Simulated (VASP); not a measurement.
# Li3Mg (Pm-3m) in VASP: notebook

The runs below take Li3Mg through single point, with BLYP, PBEsol, LDA.

Program: VASP 6.6.1. These are calculated values, not measurements. Logs are shortened: lines on timing, memory, paths and dates and some standing lists are left out, and cuts for length are marked.

## Step 1: The crystal as given

The structure is cubic, space group Pm-3m (No. 221). Conventional cell: a = 4.303 Å, b = 4.303 Å, c = 4.303 Å, α = 90.00°, β = 90.00°, γ = 90.00°. Li (site symmetry 4/mmm) is surrounded by 8 Li at 3.04 Å and 4 Mg at 3.04 Å. Around Mg (site symmetry m-3m) lie 12 Li at 3.04 Å.

The cell comes from a database or a generator and needn't be the stable form of this composition.

## Step 2: Single point, BLYP

INCAR reads:

```
SYSTEM = Li3Mg
  PREC = Accurate
  ENCUT = 520
  EDIFF = 1E-6
  ISMEAR = -1
  SIGMA = 0.1
  LREAL = .False.
  LASPH = .True.
  NELM = 60
  ALGO = Normal
  ISIF = 2
  LWAVE = .False.
  LCHARG = .False.
  GGA = B5
  ALDAX = 1.0
  AGGAX = 1.0
  AGGAC = 1.0
  ALDAC = 0.0
  NBANDS = 14
```

KPOINTS reads:

```
Automatic mesh
0
Gamma
  6 6 6
  0 0 0
```

POSCAR reads:

```
Li3Mg
1.0
    4.3034420000      0.0000000000      0.0000000000
    0.0000000000      4.3034420000      0.0000000000
    0.0000000000      0.0000000000      4.3034420000
Li Mg
3 1
Direct
    0.5000000000      0.5000000000      0.0000000000
    0.5000000000      0.0000000000      0.5000000000
    0.0000000000      0.5000000000      0.5000000000
    0.0000000000      0.0000000000      0.0000000000
```

Potentials or basis: VASP PAW PBE potentials, release 64 (Li_sv, Mg).

Launch:

```bash
> cat potpaw_PBE.64/Li_sv/POTCAR potpaw_PBE.64/Mg/POTCAR > POTCAR
> mpirun -np 1 vasp_std > vasp.out
```

OUTCAR:

```text
SYSTEM = Li3Mg
   PREC = Accurate
   ENCUT = 520
   EDIFF = 1E-6
   ISMEAR = -1
   LREAL = .False.
   LASPH = .True.
   NELM = 60
   ISIF = 2
   GGA = B5

 ion  position               nearest neighbor table
   1  0.500  0.500  0.000-   4 3.04   4 3.04   4 3.04   4 3.04
   2  0.500  0.000  0.500-   4 3.04   4 3.04   4 3.04   4 3.04
   3  0.000  0.500  0.500-   4 3.04   4 3.04   4 3.04   4 3.04
   4  0.000  0.000  0.000-   1 3.04   2 3.04   3 3.04   2 3.04   3 3.04   1 3.04   3 3.04   3 3.04
                             1 3.04   2 3.04   2 3.04   1 3.04

  LATTYP: Found a simple cubic cell.
 ALAT       =     4.3034420000

  Lattice vectors:

 A1 = (   4.3034420000,   0.0000000000,   0.0000000000)
 A2 = (   0.0000000000,   4.3034420000,   0.0000000000)
 A3 = (   0.0000000000,   0.0000000000,   4.3034420000)

Analysis of symmetry for initial positions (statically):
=====================================================================
 Subroutine PRICEL returns:
 Original cell was already a primitive cell.

 Routine SETGRP: Setting up the symmetry group for a
 simple cubic supercell.

 Subroutine GETGRP returns: Found 48 space group operations
 (whereof 48 operations were pure point group operations)
 out of a pool of 48 trial point group operations.

The static configuration has the point symmetry O_h .

Analysis of symmetry for dynamics (positions and initial velocities):
=====================================================================
 Subroutine PRICEL returns:
 Original cell was already a primitive cell.

 Routine SETGRP: Setting up the symmetry group for a
 simple cubic supercell.

 Subroutine GETGRP returns: Found 48 space group operations
 (whereof 48 operations were pure point group operations)
 out of a pool of 48 trial point group operations.

The dynamic configuration has the point symmetry O_h .

 Subroutine INISYM returns: Found 48 space group operations
 (whereof 48 operations are pure point group operations),
 and found     1 'primitive' translations

----------------------------------------------------------------------------------------

                                     Primitive cell

  volume of cell :      79.6981

  direct lattice vectors                    reciprocal lattice vectors
     4.303442000  0.000000000  0.000000000     0.232372134  0.000000000  0.000000000
[... 94 lines left out ...]
   TEBEG  =    0.0;   TEEND  =   0.0 temperature during run
   PSTRESS=    0.0 pullay stress
   NELECT =      11.0000    total number of electrons
   NUPDOWN=      -1.0000    fix difference up-down
   EMIN   =  10.00;   EMAX   =-10.00  energy-range for DOS
   EFERMI =   0.00;   METHOD = LEGACY
   ISMEAR =    -1;   SIGMA  =   0.10  broadening in eV -4-tet -1-fermi 0-gaus
   EFERMI_NEDOS =   21; number of points for ismear=-14 and -15
   IALGO  =     38    algorithm
   IMIX   =      4    mixing-type and parameters
     AMIX     =   0.40;   BMIX     =  1.00
     AMIX_MAG =   1.60;   BMIX_MAG =  1.00
  volume/ion in A,a.u.               =      19.92       134.46
  Fermi-wavevector in a.u.,A,eV,Ry     =   0.846038  1.598780  9.738778  0.715780
  Thomas-Fermi vector in A             =   1.961321
   LORBIT       =      0    0 simple, 1 ext, 2 COOP (PROOUT), +10 PAW based schemes
   GGA     = B5    functional components
   LHFCALC =     F    Hartree Fock is set to
   AEXX    =    0.0000 exact exchange contribution
   IVDW    =     0    specifies the selected vdW correction
   LEPSILON=     F    determine dielectric tensor
   LRPA    =     F    only Hartree local field effects (RPA)
 non-spin polarized calculation
  energy-cutoff  :      520.00
  volume of cell :       79.70
 maximum number of plane-waves:      2176
   NGX = 17   NGY = 17   NGZ = 17

 number of electron      10.9999981 magnetization

 Free energy of the ion-electron system (eV)
  ---------------------------------------------------
  ext. energy  EPLUGINS =         0.00000000
  ---------------------------------------------------
  free energy    TOTEN  =        -5.69514032 eV

  energy without entropy =       -5.63722486  energy(sigma->0) =       -5.66618259

 E-fermi :   1.7244     XC(G=0):  -7.1675

 val. band max:        1.6925295211   @ k =   0.1667   0.0000   0.0000
 cond. band min:       1.7890304670   @ k =   0.1667   0.1667   0.0000
 fundamental gap:      0.0965009459
 Fermi energy:         1.7243714802

 k-point     1 :       0.0000    0.0000    0.0000
  band No.  band energies     occupation
      1     -45.4220      2.00000
      2     -45.4036      2.00000
      3     -45.4036      2.00000
      4      -3.0276      2.00000
      5       2.8470      0.00003
      6       2.8470      0.00003
      7       2.8470      0.00003
      8       5.2664      0.00000
      9       5.6160      0.00000
     10       5.6160      0.00000
     11       9.8350      0.00000
     12       9.8350      0.00000
     13       9.8350      0.00000
     14      10.2420      0.00000
[... 309 lines left out ...]
      1     -45.4096      2.00000
      2     -45.4096      2.00000
      3     -45.4096      2.00000
      4       1.1351      1.99449
      5       1.1351      1.99449
      6       1.1351      1.99449
      7       1.6369      1.41135
      8       1.6906      1.16742
      9       4.2180      0.00000
     10       4.2180      0.00000
     11       4.2180      0.00000
     12      13.9926      0.00000
     13      13.9929      0.00000
     14      13.9960      0.00000

------------------------ aborting loop because EDIFF is reached ----------------------------------------

  FORCE on cell =-STRESS in cart. coord.  units (eV):
  Direction    XX          YY          ZZ          XY          YZ          ZX
  --------------------------------------------------------------------------------------
  -------------------------------------------------------------------------------------
  Total        0.1790887      0.1790887      0.1790887      0.0000000      0.0000000     -0.0000000
  in kB        3.6002362      3.6002362      3.6002362      0.0000000      0.0000000     -0.0000000
  external PRESSURE =       3.6002362 kB  Pullay stress =       0.0000000 kB

 VOLUME and BASIS-vectors are now :
 -----------------------------------------------------------------------------
  energy-cutoff  :      520.00
  volume of cell :       79.70
      direct lattice vectors                 reciprocal lattice vectors
     4.303442000  0.000000000  0.000000000     0.232372134  0.000000000  0.000000000
     0.000000000  4.303442000  0.000000000     0.000000000  0.232372134  0.000000000
     0.000000000  0.000000000  4.303442000     0.000000000  0.000000000  0.232372134

 POSITION                                       TOTAL-FORCE (eV/Angst)
 -----------------------------------------------------------------------------------
      2.15172      2.15172      0.00000         0.000000      0.000000      0.000000
      2.15172      0.00000      2.15172         0.000000      0.000000      0.000000
      0.00000      2.15172      2.15172         0.000000      0.000000      0.000000
      0.00000      0.00000      0.00000         0.000000      0.000000      0.000000
 -----------------------------------------------------------------------------------
    total drift:                                0.000000     -0.000000     -0.000000

  FREE ENERGIE OF THE ION-ELECTRON SYSTEM (eV)
  ---------------------------------------------------
  free  energy   TOTEN  =        -5.6951403174 eV

  energy  without entropy=       -5.6372248640  energy(sigma->0) =       -5.66618259
```

OSZICAR:

```text
N       E                     dE             d eps       ncg     rms          rms(c)
DAV:   1     0.413760782898E+02    0.41376E+02   -0.48351E+03   560   0.693E+02
DAV:   2     0.428423679429E+01   -0.37092E+02   -0.35782E+02   658   0.174E+02
DAV:   3    -0.551213836714E+01   -0.97964E+01   -0.96685E+01  1102   0.423E+01
DAV:   4    -0.573022679986E+01   -0.21809E+00   -0.21798E+00   712   0.116E+01
DAV:   5    -0.573809767591E+01   -0.78709E-02   -0.78703E-02   912   0.162E+00    0.798E-01
DAV:   6    -0.570513450405E+01    0.32963E-01   -0.29486E-02   734   0.555E-01    0.471E-01
DAV:   7    -0.569497883465E+01    0.10156E-01   -0.35191E-02   746   0.537E-01    0.136E-01
DAV:   8    -0.569513060317E+01   -0.15177E-03   -0.18209E-03   778   0.218E-01    0.907E-03
DAV:   9    -0.569513795074E+01   -0.73476E-05   -0.55261E-05   874   0.479E-02    0.666E-03
DAV:  10    -0.569513983297E+01   -0.18822E-05   -0.93551E-06   758   0.179E-02    0.123E-03
DAV:  11    -0.569514031737E+01   -0.48441E-06   -0.13729E-06   796   0.523E-03
   1 F= -.56951403E+01 E0= -.56661826E+01  d E =-.579155E-01
```

stdout:

```text
POSCAR found type information on POSCAR LiMg
 POSCAR found :  2 types and       4 ions
 scaLAPACK will be used
 -----------------------------------------------------------------------------
|                                                                             |
|                                                                             |
|     You enforced a specific xc type in the INCAR file but a different       |
|     I HOPE YOU KNOW WHAT YOU ARE DOING!                                     |
|                                                                             |
 -----------------------------------------------------------------------------

 LDA part: xc-table for (Slater(with rela. corr.)+VWN5), standard interpolation
 POSCAR, INCAR and KPOINTS ok, starting setup
 FFT: planning ... GRIDC
 FFT: planning ... GRID_SOFT
 FFT: planning ... GRID
 WAVECAR not read
 entering main loop
```

Wall time 20 s (1 thread of Intel Xeon Platinum 8488C (Sapphire Rapids), shared host); peak memory 0.17 GiB.

Results:

```
Free energy            : -5.6951 eV
Band gap on the k mesh : none (metal or under the smearing width)
```

Levels at points of the mesh, in eV from the Fermi level:
| k point | band 3 | band 4 | band 5 | band 6 | band 7 | band 8 |
| --- | --- | --- | --- | --- | --- | --- |
| (0.00, 0.00, 0.00) | -47.13 | -4.75 | 1.12 | 1.12 | 1.12 | 3.54 |
| (0.50, 0.00, 0.00) | -47.13 | -3.60 | -2.39 | 3.01 | 3.01 | 3.10 |
| (0.50, 0.50, 0.00) | -47.13 | -2.37 | -1.07 | -1.07 | -0.70 | 4.78 |
| (0.50, 0.50, 0.50) | -47.13 | -0.59 | -0.59 | -0.59 | -0.09 | -0.03 |

Caveat: the cutoff is under 1.25 times the usual one of these potentials, so pressure, stress and relaxed cells hold a basis-set (Pulay) error; the PAW data sets were made with another functional, which shifts forces and pressure a little.

## Step 3: Single point, PBEsol

INCAR reads:

```
SYSTEM = Li3Mg
PREC     = Accurate       ! precision mode
ENCUT    = 520            ! plane-wave cutoff, eV
EDIFF    = 1E-7           ! SCF threshold, eV
ISMEAR   = -1             ! smearing method
SIGMA    = 0.1            ! smearing width, eV
LREAL    = .FALSE.        ! projectors in reciprocal space
LASPH    = .TRUE.         ! aspherical terms in the spheres
NELM     = 100            ! most SCF steps
ALGO     = Normal         ! electronic algorithm
ISIF     = 2              ! what is computed and relaxed
LWAVE    = .FALSE.        ! write WAVECAR
LCHARG   = .FALSE.        ! write CHGCAR
GGA      = PS             ! functional
NBANDS   = 14             ! bands
```

KPOINTS reads:

```
regular mesh
0
G
  6 6 6
  0 0 0
```

POSCAR is that of step 2.

Potentials or basis: VASP PAW PBE potentials, release 64 (Li_sv, Mg).

Launch:

```bash
> cat potpaw_PBE.64/Li_sv/POTCAR potpaw_PBE.64/Mg/POTCAR > POTCAR
> mpirun -np 1 vasp_std > vasp.out
```

Run time: 12 s. Hardware: 1 thread of Intel Xeon Platinum 8488C (Sapphire Rapids), shared host; peak memory 0.17 GiB.

Results (log left out):

```
Free energy            : -7.7675 eV
Band gap on the k mesh : none (metal or under the smearing width)
```

Levels at points of the mesh, in eV from the Fermi level:
| k point | band 1 | band 2 | band 3 | band 4 | band 5 | band 6 | band 7 | band 8 | band 9 | band 10 |
| --- | --- | --- | --- | --- | --- | --- | --- | --- | --- | --- |
| (0.00, 0.00, 0.00) | -45.73 | -45.70 | -45.70 | -4.74 | 1.14 | 1.14 | 1.14 | 3.61 | 3.84 | 3.84 |
| (0.50, 0.00, 0.00) | -45.72 | -45.71 | -45.70 | -3.55 | -2.42 | 3.05 | 3.05 | 3.09 | 3.09 | 3.53 |
| (0.50, 0.50, 0.00) | -45.71 | -45.71 | -45.71 | -2.30 | -1.09 | -1.09 | -0.73 | 4.79 | 4.79 | 5.12 |
| (0.50, 0.50, 0.50) | -45.71 | -45.71 | -45.71 | -0.60 | -0.60 | -0.60 | -0.05 | 0.09 | 2.46 | 2.46 |

Caveat: the cutoff is under 1.25 times the usual one of these potentials, so pressure, stress and relaxed cells hold a basis-set (Pulay) error; the PAW data sets were made with another functional, which shifts forces and pressure a little.

## Step 4: Single point, LDA

INCAR reads:

```
PREC = Accurate ; ENCUT = 520
EDIFF = 1E-7 ; ISMEAR = -1
SIGMA = 0.1 ; LREAL = False
LASPH = True ; NELM = 100
ALGO = Normal ; ISIF = 2
LWAVE = False ; LCHARG = False
NBANDS = 14
```

KPOINTS reads:

```
Automatic mesh
0
Gamma
  6 6 6
```

POSCAR is that of step 3.

Potentials or basis: VASP PAW LDA potentials, release 64 (Li_sv, Mg).

Launch:

```bash
> cat potpaw_LDA.64/Li_sv/POTCAR potpaw_LDA.64/Mg/POTCAR > POTCAR
> mpirun -np 1 vasp_std > vasp.out
```

Run time: 13 s. Hardware: 1 thread of Intel Xeon Platinum 8488C (Sapphire Rapids), shared host; peak memory 0.16 GiB.

It converged, with:

| Quantity | Value |
| --- | --- |
| Free energy | -8.1365 eV |
| Band gap on the k mesh | none (metal or under the smearing width) |

Levels at points of the mesh, in eV from the Fermi level:
```csv
k point,band 1,band 2,band 3,band 4,band 5,band 6,band 7,band 8,band 9,band 10
"(0.00, 0.00, 0.00)",-45.47,-45.45,-45.45,-4.71,1.11,1.11,1.11,3.59,3.90,3.90
"(0.50, 0.00, 0.00)",-45.46,-45.46,-45.45,-3.56,-2.37,3.02,3.02,3.06,3.06,3.55
"(0.50, 0.50, 0.00)",-45.46,-45.46,-45.46,-2.32,-1.06,-1.06,-0.71,4.75,4.75,5.08
"(0.50, 0.50, 0.50)",-45.46,-45.46,-45.46,-0.59,-0.59,-0.59,-0.06,0.01,2.50,2.50
```

Caveat: the cutoff is under 1.25 times the usual one of these potentials, so pressure, stress and relaxed cells hold a basis-set (Pulay) error.

## Step 5: The runs side by side

```csv
level,potentials or basis,gap on the mesh (eV)
BLYP,"VASP PAW PBE potentials, release 64 (Li_sv, Mg)",none
PBEsol,"VASP PAW PBE potentials, release 64 (Li_sv, Mg)",none
LDA,"VASP PAW LDA potentials, release 64 (Li_sv, Mg)",none
```

Alike in all rows: task single point; no spin polarisation; cell as given; k mesh 6 × 6 × 6; cutoff (eV) 520; smearing fermi-dirac 0.1 eV.

Caveats: the cutoff is under 1.25 times the usual one of these potentials, so pressure, stress and relaxed cells hold a basis-set (Pulay) error; the PAW data sets were made with another functional, which shifts forces and pressure a little (some runs).

Absolute energies hang on the potentials; compare differences alone.
